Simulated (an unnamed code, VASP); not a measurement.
**Cross-check of Ca5Mg5Si32Sn2O78 (glassy 73SiO2-11CaO-11MgO-5SnO2 (mol %)) between VASP and the unnamed code**

Wanted: the spread between two codes on one cell, functional and k mesh. Of the first pair: The structure shown is the start of the unnamed-code relaxation below; VASP solves that cell, so the two are compared at the walk's first step.

Method: plane waves, with VASP 6.6.1 beside it; PBE, in the unnamed code.

## 1. Set-up

The cell holds 122 atoms: 32 Si, 5 Ca, 5 Mg, 2 Sn and 78 O. Cell: a = 11.792 Å, b = 11.792 Å, c = 11.792 Å, α = 90.0°, β = 90.0°, γ = 90.0°. As first built, before any earlier steps moved the atoms or strained the cell (in the runner's words): 122 atoms (32 Si, 5 Ca, 5 Mg, 2 Sn, 78 O) placed at random at 2.56 g/cm^3, melted at 4000 K for 10 ps at fixed volume with the Morse and Coulomb pair potential with partial charges (Pedone, Malavasi, Menziani, Cormack and Segre, J. Phys. Chem. B 110, 11780 (2006)). Quenched from 4000 K to 300 K at 50 K/ps and fixed volume, held 10 ps at zero pressure.

## 2. The unnamed code: relaxation, PBE

The unnamed code runs on its default PAW (the set named soft_2) files.

The two programs are compared at the cell with which this relaxation starts, whose forces are those of its first step.

input.yaml reads:

```yaml
crystal:
  lattice:
    - [11.79248, 0.0, 0.0]
    - [0.0, 11.79248, 0.0]
    - [0.0, 0.0, 11.79248]
  atoms:
    - { symbol: Si, position: [0.32698, 0.51329, 0.61361] }
    - { symbol: Si, position: [0.05152, 0.6833, 0.46069] }
    - { symbol: Si, position: [0.46228, 0.95222, 0.72062] }
    - { symbol: Si, position: [0.21243, 0.39085, 0.91757] }
    - { symbol: Si, position: [0.80392, 0.32236, 0.37988] }
    - { symbol: Si, position: [0.30663, 0.54032, 0.18957] }
    - { symbol: Si, position: [0.40314, 0.22299, 0.28088] }
    - { symbol: Si, position: [0.80629, 0.3177, 0.10524] }
    - { symbol: Si, position: [0.95394, 0.62767, 0.87986] }
    - { symbol: Si, position: [0.5162, 0.03085, 0.96836] }
    - { symbol: Si, position: [0.63357, 0.47861, 0.99012] }
    - { symbol: Si, position: [0.8749, 0.09023, 0.72859] }
    - { symbol: Si, position: [0.70529, 0.72051, 0.98351] }
    - { symbol: Si, position: [0.43879, 0.29541, 0.0287] }
    - { symbol: Si, position: [0.63965, 0.08673, 0.57973] }
    - { symbol: Si, position: [0.60424, 0.03889, 0.32977] }
    - { symbol: Si, position: [0.08888, 0.44061, 0.55464] }
    - { symbol: Si, position: [0.10967, 0.39156, 0.16771] }
    - { symbol: Si, position: [0.44485, 0.82797, 0.34278] }
    - { symbol: Si, position: [0.13492, 0.16627, 0.28218] }
    - { symbol: Si, position: [0.44308, 0.57672, 0.39637] }
    - { symbol: Si, position: [0.33245, 0.61534, 0.9432] }
    - { symbol: Si, position: [0.9488, 0.10804, 0.46919] }
    - { symbol: Si, position: [0.77118, 0.7417, 0.22661] }
    - { symbol: Si, position: [0.73528, 0.06071, 0.09467] }
    - { symbol: Si, position: [0.35182, 0.8463, 0.08123] }
    - { symbol: Si, position: [0.22548, 0.05252, 0.64649] }
    - { symbol: Si, position: [0.6693, 0.52629, 0.71903] }
    - { symbol: Si, position: [0.12856, 0.92279, 0.19214] }
    - { symbol: Si, position: [0.46255, 0.68123, 0.74452] }
[... 86 atom lines left out ...]
    - { symbol: O, position: [0.21444, 0.17969, 0.60203] }
    - { symbol: O, position: [0.89282, 0.96644, 0.78189] }
    - { symbol: O, position: [0.40642, 0.40712, 0.61088] }
    - { symbol: O, position: [0.13961, 0.0394, 0.75205] }
    - { symbol: O, position: [0.64224, 0.01946, 0.0069] }
    - { symbol: O, position: [0.02595, 0.64018, 0.99561] }
kpoints:
  mp_grid: { grid: [1, 1, 1] }
hamiltonian:
  xc: pbe
scf:
  occupations: { method: fermi_dirac, width: 0.05 }
output:
  forces: true
relax:
  f_tol: 0.05
  max_steps: 200
  cell: {}
```

The run is started by

```bash
> dft run input.yaml --threads 4 --pin off --max-ram 8192MiB --backend cpu --events-out ev --progress --plain --runs-dir out
```

Numbers of over 12 decimals in the logs are rounded to 6 here.

Output:

```text
Engine: dft, aarch64-unknown-linux-gnu
Pseudopotentials: kind: paw
Pseudopotential: Si, paw, valence charge 4, recommended cutoff 420 eV (normal), Si.paw
Pseudopotential: Ca, paw, valence charge 10, recommended cutoff 420 eV (normal), Ca.paw
Pseudopotential: Mg, paw, valence charge 10, recommended cutoff 420 eV (normal), Mg.paw
Pseudopotential: Sn, paw, valence charge 14, recommended cutoff 420 eV (normal), Sn.paw
Pseudopotential: O, paw, valence charge 6, recommended cutoff 420 eV (normal), O.paw
Functional definition: PBE
  parameter kappa = 0.804
  parameter beta = 0.066725
  exchange = pbe_x(kappa = kappa, mu = beta*pi^2/3)
  correlation = pbe_c(beta = beta)
Crystal: 122 atoms, lattice volume = 1639.893 Å³
Basis set: ecut = 420 eV, 31967 PW (Γ), exchange–correlation on 160×160×160 points (8 copies of the dense FFT grid, shifted against one another)
Bands: 484, of which v1, the nominal top of the filled ones, is band 362 counted from 1 (361 counted from 0)
Symmetry: 1 space group operations
Space group: P1 (ITA 1), of the structure as read, at distance tolerance 1.2e-4 Å
k-points: 1
Non-local potential: Si, projectors of the file, l = 0: 2, l = 1: 2, l = 2: 2
Non-local potential: Ca, projectors of the file, l = 0: 3, l = 1: 2, l = 2: 2
Non-local potential: Mg, projectors of the file, l = 0: 3, l = 1: 2, l = 2: 1
Non-local potential: Sn, projectors of the file, l = 0: 2, l = 1: 2, l = 2: 2, l = 3: 2
Non-local potential: O, projectors of the file, l = 0: 2, l = 1: 2, l = 2: 1
PAW form: soft (Blöchl's): semilocal exchange-correlation on the pseudo side does not see the compensation charge
PAW one-centre angular grid: Si, 110 points (default); XC on 64 Gauss nodes
PAW one-centre angular grid: Ca, 110 points (default); XC on 64 Gauss nodes
PAW one-centre angular grid: Mg, 110 points (default); XC on 64 Gauss nodes
PAW one-centre angular grid: Sn, 590 points (default); XC on 64 Gauss nodes
PAW one-centre angular grid: O, 110 points (default); XC on 64 Gauss nodes
Initial density: superposition of atomic densities (neutral atoms: chi_scale 0, normalization atom), corrected by the library's trained network
Initial wavefunctions: pseudopotential atomic-orbital guess
Functional: x = pbe(κ = 0.804, μ = 0.219515), c = pbe(β = 0.066725)
SCF iter   1: F=—  HF=-95480.063912 eV  |F-HF|=—  |Δ(HF+E_count)|=         —  Δρ=2.13e-3  dr2=9.98e-2  ethr=1.77e-3  ⟨swp⟩=7.0  Hψ=2463  notcnv=0  defer=103
preconditioner: auto → Resta (q_TF=auto, 2.381 Å⁻¹)  ε∞=3.2  [insulator: Δε(μ)=2.977 eV  Ē_g=16.169 eV  σ=0.050 eV  W_gap=1.00  n_scr=364 (ndim 8)  ℏωp=23.8 eV  f_vac=0.152  D(μ)=0.00/eV (n_scr^D=0)  ε∞_Penn≈3.2]
SCF iter   2: F=—  HF=-95480.064918 eV  |F-HF|=—  |Δ(HF+E_count)|=   1.01e-3  Δρ=1.11e-3  dr2=2.34e-2  ethr=1.38e-5  ⟨swp⟩=2.0  Hψ=913  notcnv=0  defer=108
SCF iter   3: F=—  HF=-95480.067714 eV  |F-HF|=—  |Δ(HF+E_count)|=   2.80e-3  Δρ=4.81e-4  dr2=5.93e-3  ethr=3.23e-6  ⟨swp⟩=2.0  Hψ=606  notcnv=0  defer=108
SCF iter   4: F=—  HF=-95480.067675 eV  |F-HF|=—  |Δ(HF+E_count)|=   3.84e-5  Δρ=1.52e-4  dr2=4.51e-4  ethr=8.19e-7  ⟨swp⟩=2.0  Hψ=617  notcnv=0  defer=108
SCF iter   5: F=—  HF=-95480.067762 eV  |F-HF|=—  |Δ(HF+E_count)|=   8.71e-5  Δρ=9.07e-5  dr2=1.21e-4  ethr=6.23e-8  ⟨swp⟩=2.0  Hψ=725  notcnv=0  defer=108
SCF iter   6: F=—  HF=-95480.067765 eV  |F-HF|=—  |Δ(HF+E_count)|=   2.48e-6  Δρ=2.66e-5  dr2=1.18e-5  ethr=1.67e-8  ⟨swp⟩=2.0  Hψ=654  notcnv=0  defer=108
SCF iter   7: F=—  HF=-95480.067026 eV  |F-HF|=—  |Δ(HF+E_count)|=   7.39e-4  Δρ=1.22e-5  dr2=2.20e-6  ethr=1.63e-9  ⟨swp⟩=2.0  Hψ=846  notcnv=0  defer=116
SCF iter   8: F=—  HF=-95480.067027 eV  |F-HF|=—  |Δ(HF+E_count)|=   1.23e-6  Δρ=6.59e-6  dr2=6.26e-7  ethr=3.04e-10  ⟨swp⟩=2.0  Hψ=705  notcnv=0  defer=116
SCF iter   9: F=-95480.067027 eV  HF=-95480.067027 eV  |F-HF|=2.95e-9  |Δ(HF+E_count)|=   5.03e-8  Δρ=2.00e-6  dr2=6.37e-8  ethr=1.38e-11  ⟨swp⟩=3.0  Hψ=1555  notcnv=0
SCF 1 converged in 9 iterations: F = -95480.067027 eV  dr2 = 6.37e-8
  greatest PAW one-centre occupation: 1.000 electrons in one spin orbital (limit 2), on the Mg atom at site 38 (counted from 0), in its partial waves of l = 0
relax step   1: F+E_penalty+E_count = -95480.06702708 eV  Δ(F+E_penalty+E_count) = +0.000e0 eV  max|allowed force component| = 4.558e0 eV/Å  Δτ_max = 0.0000 Å  P = +5.295 GPa  Ω = 1639.893 Å³  (9 SCF iters, dr2 threshold 1.00e-7 eV, accepted)
Crystal: 122 atoms, lattice volume = 1649.027 Å³
Basis set: ecut = 420 eV, 32165 PW (Γ), exchange–correlation on 160×160×160 points (8 copies of the dense FFT grid, shifted against one another)
Initial density: handed on by an earlier stage of this run
Initial wavefunctions: those handed on with the density
iter 1 solved again at ethr=2.91e-4 eV; its pass at ethr=3.10e-3 eV (dr2=2.11e0 eV) is discarded
[...]
- { symbol: Si, position: [0.593874, 0.040489, 0.323378] }
    - { symbol: Si, position: [0.104038, 0.451198, 0.576613] }
    - { symbol: Si, position: [0.114346, 0.395954, 0.167854] }
    - { symbol: Si, position: [0.445961, 0.823088, 0.330907] }
    - { symbol: Si, position: [0.132936, 0.157932, 0.272731] }
    - { symbol: Si, position: [0.438771, 0.578715, 0.391534] }
    - { symbol: Si, position: [0.335743, 0.608223, 0.950067] }
    - { symbol: Si, position: [0.944565, 0.117573, 0.452487] }
    - { symbol: Si, position: [0.786991, 0.720786, 0.238441] }
    - { symbol: Si, position: [0.730497, 0.071757, 0.098545] }
    - { symbol: Si, position: [0.353606, 0.838302, 0.082987] }
    - { symbol: Si, position: [0.231365, 0.042010, 0.651462] }
    - { symbol: Si, position: [0.670029, 0.525821, 0.713843] }
    - { symbol: Si, position: [0.138663, 0.924671, 0.193262] }
    - { symbol: Si, position: [0.470928, 0.683150, 0.746465] }
    - { symbol: Si, position: [0.217067, 0.867592, 0.443234] }
    - { symbol: Si, position: [0.854592, 0.855818, 0.450025] }
    - { symbol: Ca, position: [0.894417, 0.838424, 1.026885] }
    - { symbol: Ca, position: [-0.019926, 0.141151, 0.987086] }
    - { symbol: Ca, position: [0.030639, 0.880247, 0.695625] }
    - { symbol: Ca, position: [0.762357, 0.806805, 0.736304] }
    - { symbol: Ca, position: [0.667970, 0.650385, 0.489736] }
    - { symbol: Mg, position: [0.085328, 0.220510, 0.697182] }
    - { symbol: Mg, position: [0.971292, 0.367207, 0.853700] }
    - { symbol: Mg, position: [0.888140, 0.523665, 0.295949] }
    - { symbol: Mg, position: [0.283904, 0.290418, 0.509099] }
    - { symbol: Mg, position: [0.888329, 0.480907, 0.600934] }
    - { symbol: Sn, position: [0.054471, 0.658797, 0.159096] }
    - { symbol: Sn, position: [0.542141, 0.349341, 0.511051] }
    - { symbol: O, position: [0.325634, 0.562280, 0.463950] }
    - { symbol: O, position: [0.444108, 0.626096, 0.869286] }
    - { symbol: O, position: [0.781136, 0.586009, 0.660724] }
    - { symbol: O, position: [0.408411, 0.792177, 0.201509] }
    - { symbol: O, position: [0.747622, 0.133583, 0.643811] }
    - { symbol: O, position: [0.860465, 0.205546, 0.398043] }
    - { symbol: O, position: [0.576082, 0.982332, 0.634281] }
    - { symbol: O, position: [0.030353, 0.570483, 0.544789] }
    - { symbol: O, position: [0.828339, 0.830038, 0.315322] }
    - { symbol: O, position: [0.205483, 0.505972, 0.651233] }
    - { symbol: O, position: [0.250289, 0.915315, 0.119305] }
    - { symbol: O, position: [0.248916, 0.521994, 0.883063] }
    - { symbol: O, position: [0.460848, 0.155253, 1.003816] }
    - { symbol: O, position: [0.539348, 0.508621, 0.440721] }
    - { symbol: O, position: [0.408136, 0.288542, 0.166934] }
    - { symbol: O, position: [0.383598, 0.630243, 0.658722] }
    - { symbol: O, position: [0.925152, 0.191726, 0.795950] }
    - { symbol: O, position: [0.045658, 0.838686, 0.145307] }
    - { symbol: O, position: [0.346674, 0.869657, 0.411710] }
    - { symbol: O, position: [0.187313, 0.949453, 0.550384] }
    - { symbol: O, position: [0.732706, 0.209919, 0.094996] }
    - { symbol: O, position: [0.064930, 0.130003, 0.389735] }
    - { symbol: O, position: [0.082305, 0.267895, 0.210766] }
    - { symbol: O, position: [0.962247, 0.139860, 0.590592] }
[...]
- { symbol: O, position: [0.824262, 0.359328, 0.237170] }
    - { symbol: O, position: [0.017486, 0.646465, 0.337181] }
    - { symbol: O, position: [0.224695, 0.172623, 0.609160] }
    - { symbol: O, position: [0.875995, 0.974890, 0.730957] }
    - { symbol: O, position: [0.390184, 0.397762, 0.599754] }
    - { symbol: O, position: [0.138408, 0.027737, 0.750785] }
    - { symbol: O, position: [0.636828, 0.027551, 0.010801] }
    - { symbol: O, position: [0.032691, 0.667208, 0.988527] }
```

Elapsed: 7.6 min, on 4 threads of Arm Neoverse V1, shared host; peak memory 2.5 GiB.

## 3. VASP: single point, PBE, start cell, pair 1

The same cell, functional, mesh and smearing now go to VASP, with its own data sets.

Lines of VASP's logs that name or quote its potential files are left out.

INCAR reads:

```
SYSTEM = Ca5Mg5Si32Sn2O78
PREC = Accurate
ENCUT = 520
EDIFF = 1E-06
NELM = 120
ISMEAR = -1
SIGMA = 0.05
LREAL = Auto
ALGO = Normal
GGA = PE
NBANDS = 432
LORBIT = 11
LWAVE = .FALSE.
LCHARG = .FALSE.
ISIF = 2
LASPH = .TRUE.
GGA_COMPAT = .FALSE.
EFERMI = MIDGAP
NCORE = 4
```

POSCAR reads:

```
Ca5Mg5Si32Sn2O78
1.0
   11.7924800000      0.0000000000      0.0000000000
    0.0000000000     11.7924800000      0.0000000000
    0.0000000000      0.0000000000     11.7924800000
Si Ca Mg Sn O
32 5 5 2 78
Direct
    0.3269795666      0.5132932174      0.6136113862
    0.0515158813      0.6832998657      0.4606918986
    0.4622776549      0.9522170061      0.7206202597
    0.2124319906      0.3908507795      0.9175678059
    0.8039191078      0.3223579773      0.3798776848
    0.3066276135      0.5403189151      0.1895699632
    0.4031382712      0.2229895662      0.2808823928
    0.8062935023      0.3177024680      0.1052365575
    0.9539384421      0.6276711938      0.8798573328
    0.5162018507      0.0308501689      0.9683628889
    0.6335732602      0.4786100973      0.9901225188
    0.8748965442      0.0902269921      0.7285914413
    0.7052884550      0.7205100199      0.9835081340
    0.4387881090      0.2954085994      0.0286962539
    0.6396534062      0.0867332402      0.5797338643
    0.6042410078      0.0388891904      0.3297694802
    0.0888786752      0.4406113048      0.5546416021
    0.1096715873      0.3915630978      0.1677085736
    0.4448512951      0.8279683324      0.3427777702
    0.1349164892      0.1662669769      0.2821798299
    0.4430789791      0.5767234712      0.3963712468
    0.3324491540      0.6153413023      0.9432027869
    0.9487995740      0.1080434311      0.4691888390
    0.7711779032      0.7417014911      0.2266105179
    0.7352821459      0.0607081801      0.0946705019
    0.3518174294      0.8463020501      0.0812297328
    0.2254826805      0.0525165190      0.6464882705
    0.6692994179      0.5262930274      0.7190260234
    0.1285565038      0.9227914739      0.1921393973
    0.4625490143      0.6812307504      0.7445168446
[... 86 atom lines left out ...]
    0.2144417459      0.1796907860      0.6020277329
    0.8928232229      0.9664379333      0.7818881185
    0.4064200236      0.4071238620      0.6108808325
    0.1396059183      0.0393979892      0.7520470673
    0.6422398003      0.0194615552      0.0069027041
    0.0259487402      0.6401791650      0.9956090661
```

KPOINTS reads:

```
Automatic mesh
0
Gamma
1 1 1
0 0 0
```

PAW data sets: Si, Ca_sv, Mg, Sn_d and O (PBE family, release 64).

The run is started by

```bash
> mpirun -np 16 vasp_gam
```

Output:

```text
[banner, memory and clock lines left out]
running   16 mpi-ranks, on    1 nodes
[...]
LDA part: xc-table for (Slater+PW92), standard interpolation
 POSCAR, INCAR and KPOINTS ok, starting setup
[...]
entering main loop
       N       E                     dE             d eps       ncg     rms          rms(c)
DAV:   1     0.811209319495E+04    0.81121E+04   -0.38094E+05   864   0.165E+03
DAV:   2    -0.732947690860E+02   -0.81854E+04   -0.78106E+04  1040   0.437E+02
DAV:   3    -0.994202465133E+03   -0.92091E+03   -0.90886E+03   976   0.170E+02
DAV:   4    -0.103663199510E+04   -0.42430E+02   -0.42059E+02  1096   0.392E+01
[...]
DAV:  18    -0.901949632543E+03    0.14394E-05   -0.24121E-05  1224   0.898E-03    0.204E-02
DAV:  19    -0.901949631692E+03    0.85104E-06   -0.10847E-05   976   0.694E-03    0.112E-02
DAV:  20    -0.901949631924E+03   -0.23180E-06   -0.46856E-06   960   0.472E-03
   1 F= -.90194963E+03 E0= -.90194963E+03  d E =-.709168E-12
```

Parts of OUTCAR (step 3):

```text
  Total       84.9763066     48.4695294     33.8400901     -5.1986306      7.4070584      4.5273136
  in kB       83.0219612     47.3547927     33.0618117     -5.0790688      7.2367056      4.4231913
  external PRESSURE =      54.4795219 kB  Pullay stress =       0.0000000 kB

 POSITION                                       TOTAL-FORCE (eV/Angst)
 -----------------------------------------------------------------------------------
      3.85590      6.05300      7.23600        -0.638286      0.172625     -3.531285
      0.60750      8.05780      5.43270        -0.244643      1.881220     -1.183940
      5.45140     11.22900      8.49790         0.573888      0.575519     -1.110052
      2.50510      4.60910     10.82040         1.057918      0.842962      1.514426
      9.48020      3.80140      4.47970         0.172847      1.147854      0.957497
      3.61590      6.37170      2.23550        -4.469624      1.193460     -4.114869
      4.75400      2.62960      3.31230         0.532671      0.606098      2.034051
[...]
4.08830      0.10210      7.90790         3.530055     -1.294404      0.931603
     10.73380     11.57810      5.22600        -0.754088      0.230359     -0.820033
      5.31430      9.61000      8.66320        -0.052547      0.943991     -0.238447
     10.14190      0.42550      0.69190         3.057668     -1.492811     -1.380124
      5.16290     11.11840      0.38550        -0.922076     -1.139258      0.637234
      6.27930      4.68020      0.15570        -1.791569     -1.960689      0.446031
[...]
-----------------------------------------------------------------------------------
    total drift:                                0.015582      0.038675      0.026909

  FREE ENERGIE OF THE ION-ELECTRON SYSTEM (eV)
  ---------------------------------------------------
  free  energy   TOTEN  =      -901.9496319238 eV

  energy  without entropy=     -901.9496319238  energy(sigma->0) =     -901.94963192

[... 3 further parts left out ...]
[key lines of the parts left out:]
E-fermi :   3.6941
```

The run ends at a pressure of 5.45 GPa, with forces up to 6.2 eV/Å.

## 4. Comparison

Known differences besides the potentials themselves: the data sets hold 724 valence electrons in the unnamed code (on its default PAW (the set named soft_2) files) and 684 in VASP; the cutoff is 420 eV in the unnamed code and 520 eV in VASP (PREC = Accurate, projectors in real space). Total energies have different zeros and are not compared.

Forces on 8 of the 122 atoms, those with the largest forces and the largest differences (eV/Å; atoms numbered as in POSCAR):

| atom | unnamed code x, y, z | VASP x, y, z |
| --- | --- | --- |
| Si6 | -4.558, 1.210, -4.118 | -4.470, 1.193, -4.115 |
| Si22 | -2.466, -0.740, 2.958 | -2.483, -0.715, 2.937 |
| Si25 | -0.249, 2.699, 2.563 | -0.292, 2.693, 2.591 |
| O75 | 3.520, -1.283, 0.923 | 3.530, -1.294, 0.932 |
| O88 | -0.126, -3.546, -0.881 | -0.142, -3.645, -0.906 |
| O104 | -1.798, 2.171, -2.284 | -1.871, 2.215, -2.354 |
| O106 | 3.107, -1.279, -1.417 | 3.129, -1.319, -1.430 |
| O109 | 0.487, -1.782, -1.434 | 0.545, -1.845, -1.529 |

The forces differ by 29 meV/Å r.m.s., which is 2.3 % of the r.m.s. force of 1.270 eV/Å (both taken over all components).

## 5. The unnamed code: relaxation, PBE

This run makes the geometry at which the two programs are then compared. The cell compared in this pair holds 1689.66 Å³, against 1639.89 Å³ for the pair before.

The structure compared here is the end of the unnamed-code relaxation.

This is the run of step 2 again, met here at its other cell.

[end of part 1 of 2]

[Lines on the potential files, build, host, timing and source positions are cut from VASP's logs without a mark.]

[Logs are printed without paths, hosts, clocks, repeated set-up lines and the standing remarks that a program may print on its own settings, such as how far it seeks lower states.]

[Hosts, paths, dates, database ids (printed as entryN), source tags and the programs' standing remarks are cut or masked in the printed files.]

[VASP runs that did not converge can be left out without a line of their own.]
